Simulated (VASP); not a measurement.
## A VASP study of CaCuC (PBEsol): structure first, properties next

Aim: relax CaCuC, then compute properties on the relaxed cell. The steps: rough relaxation of the start cell, relaxing cell and atoms (PBEsol), single point with fields (PBEsol), band structure (PBEsol), total and projected DOS (PBEsol), volume scan with PBEsol, fit for PBEsol and band structure (PBEsol), changed input. The cell is invented: it takes the structure of a Materials Project entry for CaCuSi (space group 187 there), with some of its atoms replaced by other elements, volume scaled by an estimate. It may not be a known or stable phase.

Method: PBEsol; plane waves and PAW (Cu, Ca_sv, C); invented cell, in VASP 6.6.1.

## 1. The starting structure

Before any relaxation, the start is as follows. Symmetry: P-6m2, No. 187, hexagonal system. Conventional cell: a = 4.177 Å, b = 4.177 Å, c = 4.136 Å, α = 90.00°, β = 90.00°, γ = 120.00°. Nearest to Cu lie 3 C at 2.41 Å and 6 Ca at 3.18 Å. Nearest to Ca lie 6 Cu at 3.18 Å and 6 C at 3.18 Å. Nearest to C lie 3 Cu at 2.41 Å and 6 Ca at 3.18 Å. It derives from CaCuSi. it takes the structure of a Materials Project entry for CaCuSi (space group 187 there), with some of its atoms replaced by other elements, volume scaled by an estimate. Farther neighbours are not listed.

Coordinates:

```
Cu Ca C
1.0
     4.17703    0.00000    0.00000
    -2.08852    3.61741    0.00000
     0.00000    0.00000    4.13567
Cu Ca C
1 1 1
Direct
  0.66667 0.33333 0.50000
  0.00000 0.00000 0.00000
  0.33333 0.66667 0.50000
```

## 2. Rough relaxation of the start cell

The start is only an estimate, so a cheap relaxation brings it near a minimum before any careful run. PBEsol restores the gradient expansion of exchange and is tuned for the cells of solids.

Input file INCAR:

```
SYSTEM = CaCuC
PREC = Normal
ENCUT = 520
EDIFF = 1E-05
NELM = 60
ISMEAR = -1
SIGMA = 0.05
LREAL = .FALSE.
ALGO = Fast
GGA = PS
NBANDS = 18
LORBIT = 11
LWAVE = .FALSE.
LCHARG = .FALSE.
IBRION = 2
NSW = 40
ISIF = 3
EDIFFG = -0.04
```

Input file POSCAR:

```
CaCuC
1.0
    4.1770310000      0.0000000000      0.0000000000
   -2.0885150000      3.6174150000      0.0000000000
    0.0000000000      0.0000000000      4.1356650000
Cu Ca C
1 1 1
Direct
    0.6666666700      0.3333333300      0.5000000000
    0.0000000000      0.0000000000      0.0000000000
    0.3333333300      0.6666666700      0.5000000000
```

Input file KPOINTS:

```
Automatic mesh
0
Gamma
5 5 4
0 0 0
```

The projector-augmented-wave data sets are Cu, Ca_sv and C (PBE family, release 64).

On the command line:

```console
mpirun -np 1 vasp_std
```

The program printed:

```text
[banner, memory and clock lines left out]
running    1 mpi-ranks, on    1 nodes
 distrk:  each k-point on    1 cores,    1 groups
 distr:  one band on    1 cores,    1 groups

 POSCAR found type information on POSCAR CuCaC
 POSCAR found :  3 types and       3 ions
|                                                                             |
|               ----> ADVICE to this user running VASP <----                  |
|                                                                             |
|     You enforced a specific xc type in the INCAR file but a different       |
|     [... a line on the potential file left out ...]
|     I HOPE YOU KNOW WHAT YOU ARE DOING!                                     |
|                                                                             |

 LDA part: xc-table for (Slater+PW92), standard interpolation
 POSCAR, INCAR and KPOINTS ok, starting setup
 FFT: planning ... GRIDC
 FFT: planning ... GRID_SOFT
 FFT: planning ... GRID
 WAVECAR not read
 entering main loop
       N       E                     dE             d eps       ncg     rms          rms(c)
DAV:   1     0.173255169710E+03    0.17326E+03   -0.11732E+04   540   0.154E+03
DAV:   2    -0.364486071376E+01   -0.17690E+03   -0.17277E+03   544   0.339E+02
DAV:   3    -0.158761869362E+02   -0.12231E+02   -0.11773E+02   928   0.874E+01
DAV:   4    -0.163200339802E+02   -0.44385E+00   -0.44082E+00   782   0.146E+01
DAV:   5    -0.163437019560E+02   -0.23668E-01   -0.23630E-01   864   0.323E+00    0.176E+01
RMM:   6    -0.222018028578E+02   -0.58581E+01   -0.89385E+01   617   0.119E+02    0.173E+01
RMM:   7    -0.139681242965E+02    0.82337E+01   -0.32487E+01   603   0.713E+01    0.631E+00
RMM:   8    -0.131903069747E+02    0.77782E+00   -0.41562E+00   579   0.255E+01    0.202E+00
RMM:   9    -0.132279788223E+02   -0.37672E-01   -0.97819E-01   679   0.691E+00    0.189E+00
RMM:  10    -0.132019684649E+02    0.26010E-01   -0.32131E-01   688   0.578E+00    0.631E-01
RMM:  11    -0.131980443320E+02    0.39241E-02   -0.12848E-01   593   0.391E+00    0.592E-01
RMM:  12    -0.131966544919E+02    0.13898E-02   -0.45293E-02   703   0.228E+00    0.150E-01
RMM:  13    -0.131984678556E+02   -0.18134E-02   -0.25263E-02   704   0.717E-01    0.614E-02
RMM:  14    -0.131996938537E+02   -0.12260E-02   -0.11533E-02   730   0.597E-01    0.135E-01
RMM:  15    -0.131999905563E+02   -0.29670E-03   -0.57195E-03   709   0.381E-01    0.548E-02
RMM:  16    -0.132003589431E+02   -0.36839E-03   -0.38871E-03   729   0.215E-01    0.536E-02
RMM:  17    -0.132005867071E+02   -0.22776E-03   -0.21393E-03   686   0.157E-01    0.627E-02
RMM:  18    -0.132006599838E+02   -0.73277E-04   -0.13308E-03   675   0.156E-01    0.318E-02
RMM:  19    -0.132007421827E+02   -0.82199E-04   -0.90666E-04   676   0.196E-01    0.356E-02
RMM:  20    -0.132008229208E+02   -0.80738E-04   -0.62602E-04   673   0.101E-01    0.486E-02
RMM:  21    -0.132008456056E+02   -0.22685E-04   -0.37206E-04   563   0.782E-02    0.372E-02
RMM:  22    -0.132008480098E+02   -0.24042E-05   -0.24354E-04   577   0.839E-02    0.163E-02
RMM:  23    -0.132008623025E+02   -0.14293E-04   -0.19321E-04   543   0.565E-02    0.448E-03
RMM:  24    -0.132008717825E+02   -0.94800E-05   -0.99574E-05   442   0.430E-02
   1 F= -.13200872E+02 E0= -.13196010E+02  d E =-.132009E+02
 curvature:   0.00 expect dE= 0.000E+00 dE for cont linesearch  0.000E+00
 trial: gam= 0.00000 g(F)=  0.397E-44 g(S)=  0.264E+01 ort = 0.000E+00 (trialstep = 0.100E+01)
 search vector abs. value=  0.264E+01
 bond charge predicted
       N       E                     dE             d eps       ncg     rms          rms(c)
DAV:   1    -0.858936813603E+02   -0.72693E+02   -0.94462E+02   582   0.438E+02    0.827E+01
RMM:   2     0.117827454363E+03    0.20372E+03    0.84395E+02   788   0.784E+02    0.161E+01
RMM:   3     0.165247535457E+03    0.47420E+02    0.26750E+01   753   0.216E+02    0.283E+01
RMM:   4     0.202227048127E+03    0.36980E+02   -0.53865E+01   772   0.232E+02    0.229E+01
RMM:   5     0.223681216412E+03    0.21454E+02   -0.26549E+01   811   0.942E+01    0.223E+01
RMM:   6     0.220840704680E+03   -0.28405E+01   -0.42898E+01   876   0.429E+01    0.367E+01
RMM:   7     0.222507521864E+03    0.16668E+01   -0.28944E+01   867   0.342E+01    0.599E+01
RMM:   8     0.221196939018E+03   -0.13106E+01   -0.63457E+01   841   0.538E+01    0.132E+02
RMM:   9     0.216873252334E+03   -0.43237E+01   -0.31030E+01   872   0.323E+01    0.196E+02
RMM:  10     0.214962043522E+03   -0.19112E+01   -0.21857E+01   897   0.284E+01    0.256E+02
RMM:  11     0.219649303084E+03    0.46873E+01   -0.24034E+01   848   0.343E+01    0.245E+02
RMM:  12     0.217232128183E+03   -0.24172E+01   -0.19664E+01   832   0.270E+01    0.239E+02
RMM:  13     0.218356624972E+03    0.11245E+01   -0.53944E+00   796   0.179E+01    0.251E+02
RMM:  14     0.218373451256E+03    0.16826E-01   -0.18391E+00   822   0.139E+01    0.257E+02
RMM:  15     0.203617601517E+03   -0.14756E+02   -0.49983E+01   902   0.547E+01    0.248E+02
RMM:  16     0.211067995160E+03    0.74504E+01   -0.80034E+00   826   0.261E+01    0.320E+02
RMM:  17     0.209045321249E+03   -0.20227E+01   -0.14844E+00   840   0.158E+01    0.325E+02
RMM:  18     0.214223448312E+03    0.51781E+01   -0.22373E+00   817   0.187E+01    0.278E+02
RMM:  19     0.216209594769E+03    0.19861E+01   -0.31763E+00   839   0.151E+01    0.223E+02
RMM:  20     0.216495288397E+03    0.28569E+00   -0.22893E-02   825   0.120E+01    0.207E+02
RMM:  21     0.217008553631E+03    0.51327E+00   -0.11791E+00   823   0.116E+01    0.164E+02
RMM:  22     0.218260200199E+03    0.12516E+01   -0.39885E-01   837   0.108E+01    0.132E+02
RMM:  23     0.219708271714E+03    0.14481E+01   -0.30385E+00   873   0.127E+01    0.987E+01
RMM:  24     0.220493615196E+03    0.78534E+00   -0.33966E+00   886   0.130E+01    0.578E+01
RMM:  25     0.220694418342E+03    0.20080E+00   -0.27895E+00   890   0.121E+01    0.280E+01
RMM:  26     0.220613394988E+03   -0.81023E-01   -0.10334E+00   879   0.920E+00    0.151E+01
RMM:  27     0.220585267867E+03   -0.28127E-01   -0.73911E-01   843   0.795E+00    0.119E+01
RMM:  28     0.220572663859E+03   -0.12604E-01   -0.92630E-01   861   0.770E+00    0.108E+01
RMM:  29     0.220554568641E+03   -0.18095E-01   -0.33545E-01   855   0.677E+00    0.300E+00
RMM:  30     0.220528149535E+03   -0.26419E-01   -0.26289E-01   878   0.595E+00    0.173E+00
[...]
RMM:  49     0.220597744223E+03    0.75426E-02    0.68539E-02   636   0.299E+00    0.135E+00
RMM:  50     0.220610593807E+03    0.12850E-01    0.12191E-01   635   0.295E+00    0.177E+00
RMM:  51     0.220617633856E+03    0.70400E-02    0.63741E-02   618   0.291E+00    0.212E+00
RMM:  52     0.220629653417E+03    0.12020E-01    0.11373E-01   620   0.289E+00    0.253E+00
RMM:  53     0.220636069221E+03    0.64158E-02    0.57616E-02   613   0.287E+00    0.288E+00
RMM:  54     0.220647137003E+03    0.11068E-01    0.10420E-01   585   0.284E+00    0.329E+00
RMM:  55     0.220652868605E+03    0.57316E-02    0.50855E-02   587   0.283E+00    0.364E+00
RMM:  56     0.220662936010E+03    0.10067E-01    0.94287E-02   574   0.281E+00    0.404E+00
RMM:  57     0.220667375806E+03    0.44398E-02    0.38768E-02   565   0.281E+00    0.439E+00
RMM:  58     0.220676379245E+03    0.90034E-02    0.83825E-02   583   0.280E+00    0.482E+00
RMM:  59     0.220680248569E+03    0.38693E-02    0.32491E-02   590   0.279E+00    0.519E+00
RMM:  60     0.220688256809E+03    0.80082E-02    0.73789E-02   597   0.277E+00
|                                                                             |
|           W    W    AA    RRRRR   N    N  II  N    N   GGGG   !!!           |
|           W    W   A  A   R    R  NN   N  II  NN   N  G    G  !!!           |
|           W    W  A    A  R    R  N N  N  II  N N  N  G       !!!           |
|           W WW W  AAAAAA  RRRRR   N  N N  II  N  N N  G  GGG   !            |
|           WW  WW  A    A  R   R   N   NN  II  N   NN  G    G                |
|           W    W  A    A  R    R  N    N  II  N    N   GGGG   !!!           |
|                                                                             |
|     The electronic self-consistency was not achieved in the given           |
|     number of steps (NELM). The forces and other quantities evaluated       |
|     might not be reliable so examine the results carefully. If you find     |
|     spurious results, we suggest increasing NELM, if you were close to      |
|     convergence or switching to a different ALGO or adjusting the           |
|     density mixing parameters otherwise.                                    |
|                                                                             |

   2 F= 0.22068826E+03 E0= 0.22068944E+03  d E =0.233889E+03
[...]
|     The electronic self-consistency was not achieved in the given           |
[... from here on, the cycles between the ionic steps are left out ...]
   3 F= -.13350641E+02 E0= -.13341814E+02  d E =-.149769E+00
   4 F= -.14512903E+02 E0= -.14509636E+02  d E =-.131203E+01
   5 F= -.14873995E+02 E0= -.14868691E+02  d E =-.167312E+01
   6 F= -.14999063E+02 E0= -.14991703E+02  d E =-.179819E+01
   7 F= -.15046100E+02 E0= -.15037598E+02  d E =-.184523E+01
   8 F= -.15065456E+02 E0= -.15056420E+02  d E =-.186458E+01
   9 F= -.15100074E+02 E0= -.15089271E+02  d E =-.346171E-01
  10 F= -.15149291E+02 E0= -.15141187E+02  d E =-.838345E-01
  11 F= -.15149623E+02 E0= -.15141320E+02  d E =-.841670E-01
  12 F= -.15149422E+02 E0= -.15141045E+02  d E =-.839660E-01
 curvature:  -0.92 expect dE=-0.951E-03 dE for cont linesearch -0.591E-03
 ZBRENT: accuracy reached
 trial: gam=-0.07976 g(F)=  0.428E-45 g(S)=  0.103E-02 ort = 0.321E-02 (trialstep = 0.151E+01)
 search vector abs. value=  0.621E-03
 bond charge predicted
       N       E                     dE             d eps       ncg     rms          rms(c)
DAV:   1    -0.151723638283E+02   -0.22943E-01   -0.40915E-01   578   0.135E+01    0.125E+00
RMM:   2    -0.151707403665E+02    0.16235E-02   -0.21270E-01   556   0.689E+00    0.105E+00
RMM:   3    -0.151500201033E+02    0.20720E-01   -0.61638E-02   558   0.404E+00    0.305E-01
RMM:   4    -0.151490536136E+02    0.96649E-03   -0.85346E-03   662   0.870E-01    0.516E-02
RMM:   5    -0.151491259857E+02   -0.72372E-04   -0.13302E-03   727   0.368E-01    0.402E-02
RMM:   6    -0.151491559083E+02   -0.29923E-04   -0.45931E-04   657   0.183E-01    0.271E-02
RMM:   7    -0.151491677263E+02   -0.11818E-04   -0.31071E-04   622   0.204E-01    0.355E-02
RMM:   8    -0.151491648226E+02    0.29037E-05   -0.16333E-04   597   0.121E-01    0.190E-02
RMM:   9    -0.151491727654E+02   -0.79429E-05   -0.66708E-05   516   0.488E-02
  13 F= -.15149173E+02 E0= -.15140914E+02  d E =0.249643E-03
 trial-energy change:    0.000250  1 .order   -0.000475   -0.001173    0.000223
 step:   1.2716(harm=  1.2716)  dis= 0.00000  next Energy=   -15.149915 (dE=-0.493E-03)
 reached required accuracy - stopping structural energy minimisation
```

Elapsed: 62 s, on 1 MPI rank of Intel Xeon 6975P-C (Granite Rapids), shared host; peak memory 0.16 GiB.

Lines that name or quote the potential files are left out of all logs, and their timing lines are given in words.

From OUTCAR (step 2):

```text
ion  position               nearest neighbor table
   1  0.667  0.333  0.500-   3 2.41   3 2.41   3 2.41
   2  0.000  0.000  0.000-
   3  0.333  0.667  0.500-   1 2.41   1 2.41   1 2.41

  LATTYP: Found a hexagonal cell.
 ALAT       =     4.1770310000
 C/A-ratio  =     0.9900967936

 Subroutine GETGRP returns: Found 12 space group operations
 (whereof 12 operations were pure point group operations)

The static configuration has the point symmetry D_3h.

 Found     15 irreducible k-points:

   k-points           NKPTS =     15   k-points in BZ     NKDIM =     15   number of bands    NBANDS=     18

   dimension x,y,z NGX =    24 NGY =   24 NGZ =   24
   dimension x,y,z NGXF=    48 NGYF=   48 NGZF=   48

   ENCUT  =  520.0 eV  38.22 Ry    6.18 a.u.   7.77  7.77  7.69*2*pi/ulx,y,z

   NELECT =      25.0000    total number of electrons

 k-points in reciprocal lattice and weights: Automatic mesh
   0.00000000  0.00000000  0.00000000       0.010
   0.20000000 -0.00000000  0.00000000       0.060
   0.40000000  0.00000000  0.00000000       0.060
   0.20000000  0.20000000  0.00000000       0.060
   0.40000000  0.20000000  0.00000000       0.060
   0.00000000  0.00000000  0.25000000       0.020
   0.20000000 -0.00000000  0.25000000       0.120
   0.40000000  0.00000000  0.25000000       0.120
   0.20000000  0.20000000  0.25000000       0.120
[...]
0.20000000  0.20000000  0.50000000       0.060
   0.40000000  0.20000000  0.50000000       0.060

 average (electrostatic) potential at core
       1 -66.2660       2 -43.1235       3 -49.0734

 E-fermi :   5.1554

 k-point     1 :       0.0000    0.0000    0.0000
  band No.  band energies     occupation
    ...
      7       0.7270      2.00000
      8       1.3273      2.00000
      9       2.0447      2.00000
     10       2.0447      2.00000
     11       4.2300      2.00000
     12       6.7160      0.00000
     13       6.7160      0.00000
     14       6.8086      0.00000
     15       8.7751      0.00000
     16      10.3774      0.00000
    ...

 k-point     2 :       0.2000   -0.0000    0.0000
  band No.  band energies     occupation
    ...
      8       1.4738      2.00000
      9       1.8110      2.00000
     10       2.0029      2.00000
     11       4.4341      2.00000
     12       4.8668      1.99380
     13       6.1966      0.00000
     14       7.2902      0.00000
     15       9.4089      0.00000
     16      10.3676      0.00000
     17      10.5679      0.00000
    ...

 k-point     3 :       0.4000    0.0000    0.0000
  band No.  band energies     occupation
    ...
      9       1.6594      2.00000
     10       1.9358      2.00000
     11       2.7290      2.00000
     12       4.9561      1.96352
     13       5.1471      1.08321
     14       7.3273      0.00000
     15      10.0366      0.00000
     16      10.1029      0.00000
     17      10.7232      0.00000
     18      11.3908      0.00000

  Total        0.0168343      0.0168343      0.0637398      0.0000000     -0.0000000     -0.0000000
  in kB        0.6492957      0.6492957      2.4584323      0.0000001     -0.0000000     -0.0000000
  external PRESSURE =       1.2523412 kB  Pullay stress =       0.0000000 kB

  energy-cutoff  :      520.00
  volume of cell :       41.54
      direct lattice vectors                 reciprocal lattice vectors
     3.480451748 -0.000000075 -0.000000000     0.287319028  0.165883681 -0.000000000
    -1.740225523  3.014159692  0.000000000     0.000000007  0.331767429 -0.000000000
     0.000000000  0.000000000  3.959692183     0.000000000  0.000000000  0.252544883

 POSITION                                       TOTAL-FORCE (eV/Angst)
 -----------------------------------------------------------------------------------
      1.74023      1.00472      1.97985        -0.000000      0.000000      0.000000
     -0.00000      0.00000      0.00000         0.000000     -0.000000      0.000000
      0.00000      2.00944      1.97985         0.000000      0.000000     -0.000000
 -----------------------------------------------------------------------------------
    total drift:                               -0.000007      0.000005      0.000000

  FREE ENERGIE OF THE ION-ELECTRON SYSTEM (eV)
  ---------------------------------------------------
  free  energy   TOTEN  =       -15.1491727654 eV

  energy  without entropy=      -15.1326560654  energy(sigma->0) =      -15.14091442

 reached required accuracy - stopping structural energy minimisation

 total charge
# of ion       s       p       d       tot
------------------------------------------
    1        0.557   0.532   9.097  10.187
    2        2.054   5.868   0.316   8.238
    3        0.857   1.364   0.000   2.221
--------------------------------------------------
tot          3.468   7.764   9.413  20.646

[... 3 further parts left out ...]
```

This run has no spin polarisation. Its electron count is odd, so without a moment it is a metal by construction. The k-mesh is coarse for a metal. This relaxation is a rough one on cheap settings, only to bring the start near its minimum. The PAW data sets were made with PBE, which is usual practice but a small mismatch for other functionals. After so large a change of volume the plane waves of the start cell no longer fit, so the final stress carries a basis-set error. The run keeps the 12 symmetry operations of its start, so it cannot find a distortion of lower symmetry.

The steps of the relaxation:

| step | energy less that of the first step (eV) | largest force (eV/Å) | pressure (GPa) | volume (Å³) |
| --- | --- | --- | --- | --- |
| 1 | 0.0000 | 0.0000 | -18.27 | 62.49 |
| 2 | 233.8891 | 0.0000 | 40.34 | 43.30 |
| 3 | -0.1498 | 0.0000 | -12.61 | 54.51 |
| 4 | -1.3120 | 0.0000 | -14.59 | 51.12 |
| 5 | -1.6731 | 0.0000 | -10.52 | 47.10 |
| 6 | -1.7982 | 0.0000 | -7.82 | 45.17 |
| 7 | -1.8452 | 0.0000 | -6.14 | 44.23 |
| 8 | -1.8646 | 0.0000 | -5.24 | 43.76 |
| 9 | -1.8992 | 0.0000 | -4.34 | 43.25 |
| 10 | -1.9484 | 0.0000 | 0.38 | 41.67 |
| 11 | -1.9488 | 0.0000 | 0.53 | 41.82 |
| 12 | -1.9485 | 0.0000 | -0.50 | 41.88 |
| 13 | -1.9483 | 0.0000 | 0.13 | 41.54 |

| cell as run | before | after | change |
| --- | --- | --- | --- |
| a (Å) | 4.177 | 3.480 | -16.7 % |
| b (Å) | 4.177 | 3.480 | -16.7 % |
| c (Å) | 4.136 | 3.960 | -4.3 % |
| volume (Å³/atom) | 20.83 | 13.85 | -33.5 % |

Final coordinates:

```xyz
3
Lattice="3.4805 0.0000 0.0000 -1.7402 3.0142 0.0000 0.0000 0.0000 3.9597" Properties=species:S:1:pos:R:3 pbc="T T T"
Cu    1.7402    1.0047    1.9798
Ca    0.0000    0.0000    0.0000
C     0.0000    2.0094    1.9798
```

Numbers from this step:

- electrons: 25
- bands: 18
- irreducible k-points: 15
- symmetry operations: 12
- free energy (TOTEN): -15.15 eV
- energy at zero smearing: -15.14 eV
- Fermi energy: 5.155 eV
- pressure: 0.1252 GPa
- metallic: yes
- SCF cycles over all ionic steps: 269

It ends with forces that vanish by symmetry and a pressure of 0.13 GPa.

(Part 1 of 5 ends here.)

[Lines on the potential files, build, host, timing and source positions are cut from VASP's logs without a mark.]

[Logs are printed without paths, hosts, clocks, repeated set-up lines and the standing remarks that a program may print on its own settings, such as how far it seeks lower states.]

[Hosts, paths, dates, database ids (printed as entryN), source tags and the programs' standing remarks are cut or masked in the printed files.]

[A measured line is paired with the nearest computed mode of its activity, which favours agreement.]

[In band tables of VASP the shares of atoms and orbitals are scaled to a sum of 1 inside the atoms' spheres.]
